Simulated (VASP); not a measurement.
# TiAs (P6_3/mmc) in VASP: further runs, part 2 of 2

VASP 6.6.1. Earlier steps stand in the parts before.

## 5. Relaxation of shape and atoms at fixed volume, PBEsol (16.58 Å³/atom)

This run uses another cell than the first one, of 16.58 Å³/atom.

Input file INCAR:

```
PREC = Accurate ; ENCUT = 600
EDIFF = 1E-6 ; ISMEAR = 0
SIGMA = 0.1 ; LREAL = False
LASPH = True ; NELM = 60
ALGO = Normal ; ISIF = 4
LWAVE = False ; LCHARG = False
GGA = PS ; IBRION = 2
NSW = 50 ; EDIFFG = -0.01
```

Input file KPOINTS:

```
Automatic mesh
0
Gamma
  12 12 8
```

Input file POSCAR:

```
TiAs
1.0
    3.5672044287      0.0000000000      0.0000000000
   -1.7836022144      3.0892896558      0.0000000000
    0.0000000000      0.0000000000      6.0163179700
Ti As
2 2
Direct
    0.0000000000      0.0000000000      0.5000000000
    0.0000000000      0.0000000000      0.0000000000
    0.6666666667      0.3333333333      0.7500000000
    0.3333333333      0.6666666667      0.2500000000
```

Potentials or basis: VASP PAW PBE potentials, release 64 (Ti_sv, As).

Command:

```sh
$ cat potpaw_PBE.64/Ti_sv/POTCAR potpaw_PBE.64/As/POTCAR > POTCAR
$ mpirun -np 1 vasp_std > vasp.out
```

OUTCAR:

```text
PREC = Accurate
   ENCUT = 600
   EDIFF = 1E-6
   ISMEAR = 0
   LREAL = False
   LASPH = True
   NELM = 60
   ISIF = 4
   GGA = PS
   IBRION = 2
   NSW = 50
   EDIFFG = -0.01

 ion  position               nearest neighbor table
   1  0.000  0.000  0.500-   3 2.55   4 2.55   3 2.55   4 2.55   3 2.55   4 2.55
   2  0.000  0.000  0.000-   3 2.55   4 2.55   3 2.55   4 2.55   3 2.55   4 2.55
   3  0.667  0.333  0.750-   1 2.55   2 2.55   1 2.55   2 2.55   1 2.55   2 2.55
   4  0.333  0.667  0.250-   1 2.55   2 2.55   1 2.55   2 2.55   1 2.55   2 2.55

  LATTYP: Found a hexagonal cell.
 ALAT       =     3.5672044287
 C/A-ratio  =     1.6865638318

  Lattice vectors:

 A1 = (   3.5672044287,   0.0000000000,   0.0000000000)
 A2 = (  -1.7836022144,   3.0892896558,   0.0000000000)
 A3 = (   0.0000000000,   0.0000000000,   6.0163179700)

Analysis of symmetry for initial positions (statically):
=====================================================================
 Subroutine PRICEL returns:
 Original cell was already a primitive cell.

 Routine SETGRP: Setting up the symmetry group for a
 hexagonal supercell.

 Subroutine GETGRP returns: Found 24 space group operations
 (whereof 12 operations were pure point group operations)
 out of a pool of 24 trial point group operations.

The static configuration has the point symmetry D_3d.
 The point group associated with its full space group is D_6h.

Analysis of symmetry for dynamics (positions and initial velocities):
=====================================================================
 Subroutine PRICEL returns:
 Original cell was already a primitive cell.

 Routine SETGRP: Setting up the symmetry group for a
 hexagonal supercell.

 Subroutine GETGRP returns: Found 24 space group operations
 (whereof 12 operations were pure point group operations)
 out of a pool of 24 trial point group operations.

The dynamic configuration has the point symmetry D_3d.
 The point group associated with its full space group is D_6h.

 Subroutine INISYM returns: Found 24 space group operations
 (whereof 12 operations are pure point group operations),
 and found     1 'primitive' translations

----------------------------------------------------------------------------------------

                                     Primitive cell

  volume of cell :      66.3006

  direct lattice vectors                    reciprocal lattice vectors
     3.567204429  0.000000000  0.000000000     0.280331565  0.161849504  0.000000000
    -1.783602214  3.089289656  0.000000000     0.000000000  0.323699009  0.000000000
     0.000000000  0.000000000  6.016317970     0.000000000  0.000000000  0.166214619

  length of vectors
     3.567204429  3.567204429  6.016317970     0.323699009  0.323699009  0.166214619

  position of ions in fractional coordinates (direct lattice)
     0.000000000  0.000000000  0.500000000
     0.000000000  0.000000000  0.000000000
     0.666666667  0.333333333  0.750000000
     0.333333333  0.666666667  0.250000000

  ion indices of the primitive-cell ions
   primitive index   ion index
                 1           1
                 2           2
                 3           3
                 4           4

[... 52 lines left out ...]
 [... further k-points ...]
   k-points           NKPTS =     95   k-points in BZ     NKDIM =     95   number of bands    NBANDS=     21
   number of dos      NEDOS =    301   number of ions     NIONS =      4
   total plane-waves  NPLWV =  37632
   dimension x,y,z NGX =    28 NGY =   28 NGZ =   48
   dimension x,y,z NGXF=    56 NGYF=   56 NGZF=   96
   ions per type =               2   2
   NGX,Y,Z   is equivalent  to a cutoff of  13.05, 13.05, 13.26 a.u.
   NGXF,Y,Z  is equivalent  to a cutoff of  26.10, 26.10, 26.53 a.u.
 SYSTEM =  unknown system
   PREC   = accura    normal or accurate (medium, high low for compatibility)
   ISTART =      0    job   : 0-new  1-cont  2-samecut
   ICHARG =      2    charge: 1-file 2-atom 10-const
   ISPIN  =      1    spin polarized calculation?
   LNONCOLLINEAR =      F non collinear calculations
   LSORBIT =      F    spin-orbit coupling
   LASPH  =      T    aspherical Exc in radial PAW
   ENCUT  =  600.0 eV  44.10 Ry    6.64 a.u.   7.12  7.12 12.02*2*pi/ulx,y,z
   NELM   =     60;   NELMIN=  2; NELMDL= -5     # of ELM steps
   EDIFF  = 0.1E-05   stopping-criterion for ELM
   LREAL  =      F    real-space projection
   EDIFFG = -.1E-01   stopping-criterion for IOM
   NSW    =     50    number of steps for IOM
   IBRION =      2    ionic relax: 0-MD 1-quasi-New 2-CG
   NFREE  =      1    steps in history (QN), initial steepest desc. (CG)
   ISIF   =      4    stress and relaxation
   ISYM   =      2    0-nonsym 1-usesym 2-fastsym
   POTIM  = 0.5000    time-step for ionic-motion
   TEBEG  =    0.0;   TEEND  =   0.0 temperature during run
   PSTRESS=    0.0 pullay stress
   NELECT =      34.0000    total number of electrons
   NUPDOWN=      -1.0000    fix difference up-down
   EMIN   =  10.00;   EMAX   =-10.00  energy-range for DOS
   EFERMI =   0.00;   METHOD = LEGACY
   ISMEAR =     0;   SIGMA  =   0.10  broadening in eV -4-tet -1-fermi 0-gaus
   EFERMI_NEDOS =   21; number of points for ismear=-14 and -15
   IALGO  =     38    algorithm
   IMIX   =      4    mixing-type and parameters
     AMIX     =   0.40;   BMIX     =  1.00
     AMIX_MAG =   1.60;   BMIX_MAG =  1.00
  volume/ion in A,a.u.               =      16.58       111.85
  Fermi-wavevector in a.u.,A,eV,Ry     =   1.310374  2.476248 23.362299  1.717081
  Thomas-Fermi vector in A             =   2.440909
   LORBIT       =      0    0 simple, 1 ext, 2 COOP (PROOUT), +10 PAW based schemes
   GGA     = PS    functional components
   LHFCALC =     F    Hartree Fock is set to
   AEXX    =    0.0000 exact exchange contribution
   IVDW    =     0    specifies the selected vdW correction
   LEPSILON=     F    determine dielectric tensor
   LRPA    =     F    only Hartree local field effects (RPA)
 conjugate gradient relaxation of ions
 non-spin polarized calculation
 Gauss-broadening in eV      SIGMA  =   0.10
  energy-cutoff  :      600.00
  volume of cell :       66.30
 maximum number of plane-waves:      2241
   NGX = 15   NGY = 15   NGZ = 25

--------------------------------------- Ionic step        1  -------------------------------------------

 number of electron      33.9999994 magnetization

 Free energy of the ion-electron system (eV)
  ---------------------------------------------------
  ext. energy  EPLUGINS =         0.00000000
  ---------------------------------------------------
  free energy    TOTEN  =       -30.71685470 eV

  energy without entropy =      -30.70069436  energy(sigma->0) =      -30.70877453

------------------------ aborting loop because EDIFF is reached ----------------------------------------

  FORCE on cell =-STRESS in cart. coord.  units (eV):
  Direction    XX          YY          ZZ          XY          YZ          ZX
  --------------------------------------------------------------------------------------
  -------------------------------------------------------------------------------------
  Total        1.7792078      1.7792078      2.1270033     -0.0000000     -0.0000000      0.0000000
  in kB       42.9951878     42.9951878     51.3997879     -0.0000000     -0.0000000      0.0000000
  external PRESSURE =      45.7967212 kB  Pullay stress =       0.0000000 kB
[... 63 lines left out ...]
--------------------------------------- Ionic step        3  -------------------------------------------

 number of electron      34.0000000 magnetization

 Free energy of the ion-electron system (eV)
  ---------------------------------------------------
  ext. energy  EPLUGINS =         0.00000000
  ---------------------------------------------------
  free energy    TOTEN  =       -30.71822026 eV

  energy without entropy =      -30.70178165  energy(sigma->0) =      -30.71000096

 E-fermi :   8.1563     XC(G=0): -11.5327

 val. band max:        8.1468956900   @ k =   0.4167   0.0833   0.3750
 cond. band min:       8.1654357552   @ k =   0.2500   0.0833   0.3750
 fundamental gap:      0.0185400652
 Fermi energy:         8.1562733871

 k-point     1 :       0.0000    0.0000    0.0000
  band No.  band energies     occupation
      1     -48.7720      2.00000
      2     -48.7444      2.00000
      3     -25.1988      2.00000
      4     -25.1869      2.00000
      5     -25.1869      2.00000
      6     -25.1569      2.00000
[... 565 lines left out ...]
     20       9.5483      0.00000
     21       9.7996      0.00000

 [... further k-points ...]

------------------------ aborting loop because EDIFF is reached ----------------------------------------

  FORCE on cell =-STRESS in cart. coord.  units (eV):
  Direction    XX          YY          ZZ          XY          YZ          ZX
  --------------------------------------------------------------------------------------
  -------------------------------------------------------------------------------------
  Total        1.8086172      1.8086172      1.8184322     -0.0000000      0.0000000     -0.0000000
  in kB       43.7058755     43.7058755     43.9430591     -0.0000000      0.0000000     -0.0000000
  external PRESSURE =      43.7849367 kB  Pullay stress =       0.0000000 kB
[... 19 lines left out ...]
  FREE ENERGIE OF THE ION-ELECTRON SYSTEM (eV)
  ---------------------------------------------------
  free  energy   TOTEN  =       -30.7182202626 eV

  energy  without entropy=      -30.7017816543  energy(sigma->0) =      -30.71000096

 reached required accuracy - stopping structural energy minimisation
```

CONTCAR:

```text
TiAs
   1.00000000000000
     3.5535457829337780   -0.0000000000034058    0.0000000000000000
    -1.7767728915196468    3.0774609215929623    0.0000000000000000
    -0.0000000000000000   -0.0000000000000000    6.0626562963731034
  Ti              As
     2     2
Direct
     0.0000000000000000    1.0000000000000000    0.5000000000000000
     0.0000000000000000    1.0000000000000000    0.0000000000000000
     0.6666666667000030    0.3333333332999970    0.7500000000000000
     0.3333333332999970    0.6666666667000030    0.2500000000000000

  0.00000000E+00  0.00000000E+00  0.00000000E+00
  0.00000000E+00  0.00000000E+00  0.00000000E+00
  0.00000000E+00  0.00000000E+00  0.00000000E+00
  0.00000000E+00  0.00000000E+00  0.00000000E+00
```

Wall time 2.2 min (1 thread of AMD EPYC 9R45 (Zen 5), shared host); peak memory 0.27 GiB.

Results:

* Free energy: -30.7182 eV
* Energy gained by relaxing: 0.3 meV/atom
* Ionic steps: 3
* Pressure after relaxing: 4.4 GPa
* Band gap on the k mesh: zero (bands 17 and 18 overlap by 1.10 eV)

The path:
| step | energy change (eV) | largest force (eV/Å) | pressure (GPa) | volume (Å³) |
| --- | --- | --- | --- | --- |
| 1 | 0.0000 | 0.0000 | 4.58 | 66.30 |
| 2 | -0.0008 | 0.0000 | 4.51 | 66.30 |
| 3 | -0.0014 | 0.0000 | 4.38 | 66.30 |

Final structure:
```xyz
4
Lattice="3.5535 0.0000 0.0000 -1.7768 3.0775 0.0000 0.0000 0.0000 6.0627" Properties=species:S:1:pos:R:3 pbc="T T T"
Ti   -1.7768    3.0775    3.0313
Ti   -1.7768    3.0775    0.0000
As    1.7768    1.0258    4.5470
As    0.0000    2.0516    1.5157
```

Caveat: the PAW data sets were made with another functional, which shifts forces and pressure a little.

## 6. Overview

```csv
cell,gap on the mesh (eV),pressure (GPa)
"relaxed from a = 3.406, b = 3.406, c = 5.986 Å, angles 90.0, 90.0, 120.0°, 4 atoms",none,20.7
"relaxed from a = 3.463, b = 3.463, c = 5.989 Å, angles 90.0, 90.0, 120.0°, 4 atoms",none,14.4
"relaxed from a = 3.518, b = 3.518, c = 5.994 Å, angles 90.0, 90.0, 120.0°, 4 atoms",none,9.1
"relaxed from a = 3.567, b = 3.567, c = 6.016 Å, angles 90.0, 90.0, 120.0°, 4 atoms",none,4.4
```

Alike in all rows: task relaxation of shape and atoms at fixed volume; level PBEsol; potentials or basis VASP PAW PBE potentials, release 64 (Ti_sv, As); no spin polarisation; k mesh 12 × 12 × 8; cutoff (eV) 600; smearing gaussian 0.1 eV.

Caveats: the PAW data sets were made with another functional, which shifts forces and pressure a little.

Total energies depend on the potentials used, so only differences within one code and one set of settings carry meaning.

The gap in the log of VASP goes by the Fermi energy; the results here count the filled bands.